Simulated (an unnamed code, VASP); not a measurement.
**Cross-check of MgO (Periclase) between VASP and the unnamed code**

Wanted: the spread between two codes on one cell, functional and k mesh. The cell is taken from a series of runs on this material, whose earlier steps may have relaxed, scaled, displaced or heated it; both programs get it as it stands.

Main program and level: unnamed code; plane waves, with VASP 6.6.1 beside it; PBE.

## 1. Starting point

Symmetry: I4/mmm, No. 139, tetragonal system. The conventional cell has a = 2.982 Å, b = 2.982 Å, c = 4.301 Å, α = 90.00°, β = 90.00°, γ = 90.00°. Nearest to Mg lie 6 O at 2.11 to 2.15 Å. Nearest to O lie 6 Mg at 2.11 to 2.15 Å. Farther neighbours and most contacts between anions are not listed.

## 2. VASP: single point, PBE, pair 1

With cell and atoms fixed, the geometry can't cause a difference; cores, projectors, grids and the points listed under the comparison can.

Lines of VASP's logs that name or quote its potential files are left out.

INCAR reads:

```
SYSTEM = MgO
PREC = Accurate
ENCUT = 520
EDIFF = 1E-06
NELM = 120
ISMEAR = 0
SIGMA = 0.01
LREAL = .FALSE.
ALGO = Normal
GGA = PE
NBANDS = 10
LORBIT = 11
LWAVE = .FALSE.
LCHARG = .FALSE.
ISIF = 2
LASPH = .TRUE.
GGA_COMPAT = .FALSE.
EFERMI = MIDGAP
```

POSCAR reads:

```
MgO
1.0
    0.0000000000      2.1085000000      2.1506700000
    2.1085000000      0.0000000000      2.1506700000
    2.1085000000      2.1085000000      0.0000000000
Mg O
1 1
Direct
    0.0000000000      0.0000000000      0.0000000000
    0.5000000000      0.5000000000      0.5000000000
```

KPOINTS reads:

```
Automatic mesh
0
Gamma
10 10 10
0 0 0
```

PAW data sets: Mg and O (PBE family, release 64).

Run with:

```sh
$ mpirun -np 1 vasp_std
```

Numbers of over 12 decimals in the logs are rounded to 6 here.

The program printed:

```text
[banner, memory and clock lines left out]
running    1 mpi-ranks, on    1 nodes
 distrk:  each k-point on    1 cores,    1 groups
 distr:  one band on    1 cores,    1 groups

 POSCAR found type information on POSCAR MgO
 POSCAR found :  2 types and       2 ions
 LDA part: xc-table for (Slater+PW92), standard interpolation
 POSCAR, INCAR and KPOINTS ok, starting setup
 FFT: planning ... GRIDC
 FFT: planning ... GRID_SOFT
 FFT: planning ... GRID
 WAVECAR not read
 entering main loop
       N       E                     dE             d eps       ncg     rms          rms(c)
DAV:   1     0.111990604812E+02    0.11199E+02   -0.47915E+03  2424   0.715E+02
DAV:   2    -0.129836028097E+02   -0.24183E+02   -0.23796E+02  2296   0.134E+02
DAV:   3    -0.134670977161E+02   -0.48349E+00   -0.48307E+00  2386   0.168E+01
DAV:   4    -0.134682903285E+02   -0.11926E-02   -0.11926E-02  2256   0.943E-01
DAV:   5    -0.134682942433E+02   -0.39148E-05   -0.39148E-05  2280   0.531E-02    0.720E+00
DAV:   6    -0.119288199899E+02    0.15395E+01   -0.92580E+00  2058   0.180E+01    0.228E+00
DAV:   7    -0.119147767343E+02    0.14043E-01   -0.54481E-02  2192   0.224E+00    0.134E+00
DAV:   8    -0.119091586191E+02    0.56181E-02   -0.27978E-02  2078   0.205E+00    0.216E-01
DAV:   9    -0.119088902881E+02    0.26833E-03   -0.39467E-04  2322   0.153E-01    0.128E-01
DAV:  10    -0.119089106010E+02   -0.20313E-04   -0.41598E-04  2182   0.166E-01    0.734E-03
DAV:  11    -0.119089121797E+02   -0.15787E-05   -0.19049E-06  2286   0.121E-02    0.539E-03
DAV:  12    -0.119089121774E+02    0.23458E-08   -0.63936E-07  1194   0.694E-03
   1 F= -.11908912E+02 E0= -.11908912E+02  d E =0.000000E+00
```

OUTCAR, selected parts (step 2):

```text
ion  position               nearest neighbor table
   1  0.000  0.000  0.000-   2 2.11   2 2.11   2 2.11   2 2.11   2 2.15   2 2.15
   2  0.500  0.500  0.500-   1 2.11   1 2.11   1 2.11   1 2.11   1 2.15   1 2.15

  LATTYP: Found a body centered tetragonal cell.
 ALAT       =     2.9818692963
 C/A-ratio  =     1.4424978336

 Subroutine GETGRP returns: Found 16 space group operations
 (whereof 16 operations were pure point group operations)

The static configuration has the point symmetry D_4h.

 Found    102 irreducible k-points:

   k-points           NKPTS =    102   k-points in BZ     NKDIM =    102   number of bands    NBANDS=     10

   dimension x,y,z NGX =    24 NGY =   24 NGZ =   24
   dimension x,y,z NGXF=    48 NGYF=   48 NGZF=   48

   ENCUT  =  520.0 eV  38.22 Ry    6.18 a.u.   5.60  5.60  5.54*2*pi/ulx,y,z

   NELECT =       8.0000    total number of electrons

 k-points in reciprocal lattice and weights: Automatic mesh
   0.00000000  0.00000000  0.00000000       0.001
   0.10000000 -0.00000000  0.00000000       0.008
   0.20000000 -0.00000000  0.00000000       0.008
   0.30000000  0.00000000  0.00000000       0.008
   0.40000000 -0.00000000  0.00000000       0.008
   0.50000000 -0.00000000  0.00000000       0.004
   0.10000000  0.10000000  0.00000000       0.002
   0.20000000  0.10000000  0.00000000       0.008
   0.30000000  0.10000000  0.00000000       0.008
[...]
-0.40000000  0.10000000  0.50000000       0.004
  -0.30000000  0.20000000  0.50000000       0.004

 average (electrostatic) potential at core
       1 -35.2736       2 -69.7348

 E-fermi :   5.2778

 k-point     1 :       0.0000    0.0000    0.0000
  band No.  band energies     occupation
      1     -14.1326      2.00000
      2       2.9989      2.00000
      3       2.9989      2.00000
      4       3.0415      2.00000
      5       7.5141      0.00000
      6      18.5485      0.00000
      7      18.7544      0.00000
      8      18.7544      0.00000
      9      22.5423      0.00000
    ...

 k-point     2 :       0.1000   -0.0000    0.0000
  band No.  band energies     occupation
      1     -14.0312      2.00000
      2       2.3648      2.00000
      3       2.9379      2.00000
      4       2.9595      2.00000
      5       8.1455      0.00000
      6      17.4399      0.00000
      7      18.8420      0.00000
      8      18.9911      0.00000
      9      23.2455      0.00000
    ...

 k-point     3 :       0.2000   -0.0000    0.0000
  band No.  band energies     occupation
      1     -13.7524      2.00000
      2       1.0678      2.00000
      3       2.7828      2.00000
      4       2.7851      2.00000
      5       9.3440      0.00000
      6      15.9207      0.00000
      7      19.2537      0.00000
      8      19.4825      0.00000
      9      22.6253      0.00000
    ...

  Total        0.1795765      0.1795765     -0.2432030      0.0000000      0.0000000     -0.0000000
  in kB       15.0455818     15.0455818    -20.3764495      0.0000000      0.0000000     -0.0000000
  external PRESSURE =       3.2382380 kB  Pullay stress =       0.0000000 kB

  energy-cutoff  :      520.00
  volume of cell :       19.12
      direct lattice vectors                 reciprocal lattice vectors
     0.000000000  2.108500000  2.150670000    -0.237135404  0.237135404  0.232485691
     2.108500000  0.000000000  2.150670000     0.237135404 -0.237135404  0.232485691
     2.108500000  2.108500000  0.000000000     0.237135404  0.237135404 -0.232485691

 POSITION                                       TOTAL-FORCE (eV/Angst)
 -----------------------------------------------------------------------------------
      0.00000      0.00000      0.00000         0.000000      0.000000      0.000000
      2.10850      2.10850      2.15067         0.000000      0.000000     -0.000000
 -----------------------------------------------------------------------------------
    total drift:                               -0.000000     -0.000000      0.000000

  FREE ENERGIE OF THE ION-ELECTRON SYSTEM (eV)
  ---------------------------------------------------
  free  energy   TOTEN  =       -11.9089121774 eV

  energy  without entropy=      -11.9089121774  energy(sigma->0) =      -11.90891218

 total charge
# of ion       s       p       d       tot
------------------------------------------
    1        0.145   0.172   0.075   0.393
    2        1.542   3.547   0.000   5.089
--------------------------------------------------
tot          1.687   3.720   0.075   5.482

[... 3 further parts left out ...]
```

The run ends at a pressure of 0.32 GPa.

## 3. The unnamed code: single point, PBE, pair 1

The unnamed code runs on its default PAW (the set named soft_2) files.

The same cell, functional and mesh now go to the unnamed code, which takes its cutoff from its data sets.

input.yaml reads:

```yaml
crystal:
  lattice:
    - [0.0, 2.1085, 2.15067]
    - [2.1085, 0.0, 2.15067]
    - [2.1085, 2.1085, 0.0]
  atoms:
    - { symbol: Mg, position: [0.0, 0.0, 0.0] }
    - { symbol: O, position: [0.5, 0.5, 0.5] }
kpoints:
  mp_grid: { grid: [10, 10, 10] }
scf:
  occupations: { method: fixed }
hamiltonian:
  xc: pbe
  pseudopotentials: { kind: paw }
output:
  optics:
    e_range: [0, 14]
    de: 0.05
    sigma: 0.1
    nscf_kmesh: { grid: [10, 10, 10] }
    bands: { spectra_wanted_up_to: 14 }
```

Run with:

```sh
$ dft run input.yaml --threads 4 --pin off --max-ram 8192MiB --backend cpu --events-out ev --progress --plain --runs-dir out
```

The program printed:

```text
Engine: dft, x86_64-unknown-linux-gnu
Pseudopotentials: kind: paw
Pseudopotential: Mg, paw, valence charge 10, recommended cutoff 420 eV (normal), Mg.paw
Pseudopotential: O, paw, valence charge 6, recommended cutoff 420 eV (normal), O.paw
Functional definition: PBE
  parameter kappa = 0.804
  parameter beta = 0.066725
  exchange = pbe_x(kappa = kappa, mu = beta*pi^2/3)
  correlation = pbe_c(beta = beta)
Crystal: 2 atoms, lattice volume = 19.123 Å³
Basis set: ecut = 420 eV, 347 PW (Γ)
Bands: 12, of which v1, the nominal top of the filled ones, is band 8 counted from 1 (7 counted from 0)
Symmetry: 16 space group operations
Space group: I4/mmm (ITA 139), of the structure as read, at distance tolerance 2.7e-5 Å
k-points: 102 of 1000
Non-local potential: Mg, projectors of the file, l = 0: 3, l = 1: 2, l = 2: 1
Non-local potential: O, projectors of the file, l = 0: 2, l = 1: 2, l = 2: 1
PAW form: soft (Blöchl's): semilocal exchange-correlation on the pseudo side does not see the compensation charge
PAW one-centre angular grid: Mg, 110 points (default); XC on 64 Gauss nodes
PAW one-centre angular grid: O, 110 points (default); XC on 64 Gauss nodes
Initial density: superposition of atomic densities (neutral atoms: chi_scale 0, normalization atom), corrected by the library's trained network
Initial wavefunctions: pseudopotential atomic-orbital guess
Functional: x = pbe(κ = 0.804, μ = 0.219515), c = pbe(β = 0.066725)
SCF iter   1: F=—  HF=-2494.135854 eV  |F-HF|=—  |Δ(HF+E_count)|=         —  Δρ=5.91e-4  dr2=1.74e-5  ethr=1.77e-3  ⟨swp⟩=4.7  Hψ=6356  notcnv=0  defer=167
preconditioner: auto → none  [insulator: Δε(μ)=4.491 eV  Ē_g=18.275 eV  n_scr=8 (ndim 8)  ℏωp=24.0 eV  f_vac=0.000  ε∞_Penn≈2.7]
SCF iter   2: F=—  HF=-2494.135795 eV  |F-HF|=—  |Δ(HF+E_count)|=   5.91e-5  Δρ=4.53e-4  dr2=2.18e-5  ethr=1.09e-7  ⟨swp⟩=2.5  Hψ=3130  notcnv=0  defer=202
SCF iter   3: F=—  HF=-2494.135803 eV  |F-HF|=—  |Δ(HF+E_count)|=   8.13e-6  Δρ=2.27e-4  dr2=1.96e-6  ethr=1.09e-7  ⟨swp⟩=2.0  Hψ=1465  notcnv=0  defer=150
SCF iter   4: F=—  HF=-2494.135830 eV  |F-HF|=—  |Δ(HF+E_count)|=   2.72e-5  Δρ=8.34e-5  dr2=8.42e-7  ethr=1.23e-8  ⟨swp⟩=2.6  Hψ=1863  notcnv=0  defer=45
SCF iter   5: F=—  HF=-2494.135830 eV  |F-HF|=—  |Δ(HF+E_count)|=   6.04e-8  Δρ=4.46e-5  dr2=2.69e-7  ethr=5.26e-9  ⟨swp⟩=1.0  Hψ=1224  notcnv=0  defer=55
SCF iter   6: F=—  HF=-2494.135830 eV  |F-HF|=—  |Δ(HF+E_count)|=   6.99e-8  Δρ=1.13e-5  dr2=1.77e-8  ethr=1.68e-9  ⟨swp⟩=2.2  Hψ=1454  notcnv=0  defer=57
SCF iter   7: F=—  HF=-2494.135830 eV  |F-HF|=—  |Δ(HF+E_count)|=   5.18e-9  Δρ=1.84e-6  dr2=4.79e-10  ethr=1.11e-10  ⟨swp⟩=2.2  Hψ=1504  notcnv=0  defer=57
SCF iter   8: F=-2494.135830 eV  HF=-2494.135830 eV  |F-HF|=5.91e-12  |Δ(HF+E_count)|=  1.36e-10  Δρ=2.14e-7  dr2=6.60e-12  ethr=1.00e-12  ⟨swp⟩=3.9  Hψ=4871  notcnv=0
SCF 1 converged in 8 iterations: F = -2494.135830 eV  dr2 = 6.60e-12
  greatest PAW one-centre occupation: 1.000 electrons in one spin orbital (limit 2), on the Mg atom at site 0 (counted from 0), in its partial waves of l = 0
NSCF: frozen V_eff on 102 k-points
NSCF: frozen V_eff on 1 k-points
[...]
output.optics: what the bands over the 16 summed would add to eps1, eps2 and the energy-loss function is held between a lower and an upper bound (6 Lanczos steps). eps1, eps2 and their loss function (loss_summed_bands) are given on every row as the summed bands alone make them. Along an axis, on a row where the two bounds hold the loss function to about 1 % of the greater of itself and 0.5 % of |1/eps|, its cell (loss_completed) is given, with the completed eps1 and eps2 that it is formed of (a cell that is left empty reads nan in the table and null in the record). The two bounds hold it so along every axis on all 281 rows up to 14.000 eV. [rest of the remark cut]
SCF converged after 8 iterations
Free energy (F): -2494.135830 eV
Harris-Foulkes:  -2494.135830 eV  (|F-HF|=5.91e-12)
Internal energy: -2494.135830 eV  (E = F + TS)
E sigma→0 (E₀):  -2494.135830 eV
Fermi energy:    7.875818 eV
--- Per-component energies (eV) ---
  E_band       = -297.367359
  E_kinetic    = 255.194779
  E_local      = -1617.391270  (includes V_loc(G=0)·N_el)
  E_nonlocal   = 142.770009
  E_hartree    = 559.730999
  E_xc         = -105.083156
  E_vxc        = -134.648531  (∫ρ·V_xc dr)
  E_paw        = -450.130115  (= ΣΔE_a)
  E_vpaw       = -62.756759  (= ΣTr[D̂ρ^β])
  E_aug_tail   = 0.002471  (compensation charges beyond the density's cutoff)
  E_ewald      = -1279.229546
  E_smearing   = -0.000000  (= −TS)
  E_closure    = 0.000000  (closes the sum)
  Σ components = -2494.135830   (vs F -2494.135830, Δ=0.00e0)
--- Band table (eV; the first three rows and the last of 102) ---
  k-point 0: bands = [... 4 lower, -9.2877, 7.8340, 7.8340, 7.8758, 12.3661, 23.4037, 23.6085, 23.6085]
  k-point 1: bands = [... 4 lower, -9.1831, 7.2014, 7.7728, 7.7944, 12.9959, 22.2894, 23.6957, 23.8441]
  k-point 2: bands = [... 4 lower, -8.8964, 5.9078, 7.6184, 7.6208, 14.1941, 20.7688, 24.1086, 24.3360]
  k-point 101: bands = [... 4 lower, -7.8524, 3.8472, 6.5949, 6.5949, 17.1015, 17.6114, 20.5369, 26.6488]
```

Elapsed: 4 s, on 4 threads of Intel Xeon Platinum 8488C (Sapphire Rapids), shared host; peak memory 0.67 GiB.

## 4. Differences

Known differences besides the potentials themselves: fixed occupations in the unnamed code, narrow Gaussian smearing in VASP; the data sets hold 16 valence electrons in the unnamed code (on its default PAW (the set named soft_2) files) and 8 in VASP; the cutoff is 420 eV in the unnamed code and 520 eV in VASP. Total energies have different zeros and are not compared.

The two programs side by side:

| quantity | unnamed code | VASP | difference |
| --- | --- | --- | --- |
| gap on the k mesh (eV) | 4.490 | 4.473 | +0.018 |

A gap on the mesh is an upper bound, since the band edges may lie between its points.

## 5. VASP: single point, PBE, pair 2

A single point takes one fixed geometry, so differences don't come from the geometry; what else differs is listed under the comparison. The cell compared in this pair holds 19.31 Å³, against 19.12 Å³ for the pair before.

INCAR is that of step 2.

POSCAR reads:

```
MgO
1.0
    0.0000000000      2.1085000000      2.1717550000
    2.1085000000      0.0000000000      2.1717550000
    2.1085000000      2.1085000000      0.0000000000
Mg O
1 1
Direct
    0.0000000000      0.0000000000      0.0000000000
    0.5000000000      0.5000000000      0.5000000000
```

KPOINTS is that of step 2.

Run with:

```sh
$ mpirun -np 1 vasp_std
```

The program printed:

```text
[... set-up lines as in an earlier step ...]
 entering main loop
       N       E                     dE             d eps       ncg     rms          rms(c)
DAV:   1     0.142115273522E+02    0.14212E+02   -0.46288E+03  2296   0.707E+02
DAV:   2    -0.128035515811E+02   -0.27015E+02   -0.26229E+02  2306   0.138E+02
DAV:   3    -0.134648256168E+02   -0.66127E+00   -0.66037E+00  2342   0.194E+01
DAV:   4    -0.134667057954E+02   -0.18802E-02   -0.18801E-02  2268   0.115E+00
[...]
DAV:  10    -0.119054463124E+02   -0.19019E-04   -0.42061E-04  2192   0.167E-01    0.736E-03
DAV:  11    -0.119054478807E+02   -0.15683E-05   -0.19725E-06  2284   0.122E-02    0.539E-03
DAV:  12    -0.119054479225E+02   -0.41779E-07   -0.60609E-07  1212   0.684E-03
   1 F= -.11905448E+02 E0= -.11905448E+02  d E =0.000000E+00
```

OUTCAR, selected parts (step 5):

```text
  Total        0.0759359      0.0759359     -0.5141092      0.0000000      0.0000000      0.0000000
  in kB        6.3004255      6.3004255    -42.6557834      0.0000000      0.0000000      0.0000000
  external PRESSURE =     -10.0183108 kB  Pullay stress =       0.0000000 kB

 POSITION                                       TOTAL-FORCE (eV/Angst)
 -----------------------------------------------------------------------------------
      0.00000      0.00000      0.00000         0.000000     -0.000000      0.000000
      2.10850      2.10850      2.17176        -0.000000      0.000000      0.000000
 -----------------------------------------------------------------------------------
    total drift:                               -0.000000     -0.000000      0.000000

  FREE ENERGIE OF THE ION-ELECTRON SYSTEM (eV)
  ---------------------------------------------------
  free  energy   TOTEN  =       -11.9054479225 eV

  energy  without entropy=      -11.9054479225  energy(sigma->0) =      -11.90544792

[... 1 part as in an earlier step ...]

[... 2 further parts left out ...]
[key lines of the parts left out:]
E-fermi :   5.1654
```

The run ends at a pressure of -1.00 GPa.

## 6. The unnamed code: single point, PBE, pair 2

The same cell, functional and mesh now go to the unnamed code, which takes its cutoff from its data sets.

The cell is taken from a series of runs on this material, whose earlier steps may have relaxed, scaled, displaced or heated it; both programs get it as it stands.

Changes to input.yaml since step 3:

```diff
@@ -2,4 +2,4 @@
   lattice:
-    - [0.0, 2.1085, 2.15067]
-    - [2.1085, 0.0, 2.15067]
+    - [0.0, 2.1085, 2.171755]
+    - [2.1085, 0.0, 2.171755]
     - [2.1085, 2.1085, 0.0]
```

Run with:

```sh
$ dft run input.yaml --threads 4 --pin off --max-ram 8192MiB --backend cpu --events-out ev --progress --plain --runs-dir out
```

The program printed:

```text
[...]
Crystal: 2 atoms, lattice volume = 19.310 Å³
Basis set: ecut = 420 eV, 363 PW (Γ)
Bands: 12, of which v1, the nominal top of the filled ones, is band 8 counted from 1 (7 counted from 0)
[... 1 set-up line as in the run before ...]
[...]
k-points: 102 of 1000
[...]
Fermi energy:    7.769303 eV
[...]
--- Band table (eV; the first three rows and the last of 102) ---
  k-point 0: bands = [... 4 lower, -9.3590, 7.7079, 7.7079, 7.7693, 12.1538, 23.1684, 23.4724, 23.4724]
  k-point 1: bands = [... 4 lower, -9.2563, 7.0832, 7.6499, 7.6815, 12.7846, 22.1199, 23.4865, 23.7073]
  k-point 2: bands = [... 4 lower, -8.9747, 5.8000, 7.5025, 7.5057, 13.9832, 20.5968, 23.8644, 24.2045]
  k-point 101: bands = [... 4 lower, -7.9683, 3.7485, 6.5148, 6.5148, 17.0369, 17.4028, 20.2325, 26.4646]
[key lines of the parts left out:]
SCF converged after 7 iterations
Free energy (F): -2494.133019 eV
```

Elapsed: 3.8 s, on 4 threads of Intel Xeon Platinum 8488C (Sapphire Rapids), shared host; peak memory 0.66 GiB.

## 7. Differences

What differs besides the data sets and the points named for the pairs above, as far as they apply: the data sets hold 16 valence electrons in the unnamed code (on its default PAW (the set named soft_2) files) and 8 in VASP. Total energies have different zeros and are not compared.

Compared:

| quantity | unnamed code | VASP | difference |
| --- | --- | --- | --- |
| gap on the k mesh (eV) | 4.384 | 4.366 | +0.019 |

A gap on the mesh is an upper bound, since the band edges may lie between its points.

## 8. Outcome

```json
{
 "difference in gap on the k mesh (single point, PBE, pair 1)": "0.018 eV",
 "difference in gap on the k mesh (single point, PBE, pair 2)": "0.019 eV"
}
```

In words: The difference in gap on the k mesh is 0.019 eV (single point, PBE, pair 2), within the 0.08 eV picked in this series as the mark of a large difference. The data sets hold unlike numbers of valence electrons (16 in the unnamed code and 8 in VASP), so part of the differences may come from the potentials. Such differences can come from data sets, numerical settings and the points named under the comparisons, not from the functional's error against experiment.

[Lines on the potential files, build, host, timing and source positions are cut from VASP's logs without a mark.]

[Logs are printed without paths, hosts, clocks, repeated set-up lines and the standing remarks that a program may print on its own settings, such as how far it seeks lower states.]

[Hosts, paths, dates, database ids (printed as entryN), source tags and the programs' standing remarks are cut or masked in the printed files.]

[VASP runs that did not converge can be left out without a line of their own.]
